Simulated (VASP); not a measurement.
A run of VASP 6.6.1 is set up as follows.

File INCAR:

```
PREC = Accurate ; ENCUT = 450
EDIFF = 1E-6 ; ISMEAR = -1
SIGMA = 0.05 ; LREAL = False
LASPH = True ; NELM = 60
ALGO = Normal ; ISIF = 2
LWAVE = False ; LCHARG = False
MAGMOM = 0 0 0 0 0 0 ; LORBIT = 11
LSORBIT = True ; GGA_COMPAT = False
LMAXMIX = 4 ; GGA = 91
IVDW = 13 ; VDW_S6 = 1.0
VDW_S8 = 0.77283111 ; VDW_A1 = 0.39581542
VDW_A2 = 4.93405761 ; NBANDS = 29
```

File KPOINTS:

```
regular mesh
0
Gamma
  6 6 6
```

Contents of POSCAR:

```
YSe
1.0
    0.0000000000      2.8515000000      2.8515000000
    2.8515000000      0.0000000000      2.8515000000
    2.8515000000      2.8515000000      0.0000000000
Y Se
1 1
Direct
    0.5000000000      0.5000000000      0.5000000000
    0.0000000000      0.0000000000      0.0000000000
```

Potentials or basis: VASP PAW PBE potentials, release 54 (Y_sv, Se).

The run is started by

```sh
$ cat potpaw_PBE.54/Y_sv/POTCAR potpaw_PBE.54/Se/POTCAR > POTCAR
$ mpirun -np 1 vasp_ncl > vasp.out
```

**Question.** Predict the net moment.

**Answer.** 0.00 μB per cell.

**Question.** What does it give for the dispersion energy per atom?

**Answer.** -0.298 eV.

**Question.** Predict the pressure.

**Answer.** 1.0 GPa.

Moments on the atoms (μB; x, y, z):
```
Y   0.00 0.00 0.00
Se  0.00 0.00 0.00
```

Caveat: the PAW data sets were made with another functional, which shifts forces and pressure a little.

Cost: the PW91+D4 single point with spin-orbit coupling behind this (2 atoms in its input) took 41 s (wall time) on one MPI rank of Intel Xeon 6975P-C (Granite Rapids). The host was shared, so the time is rough.
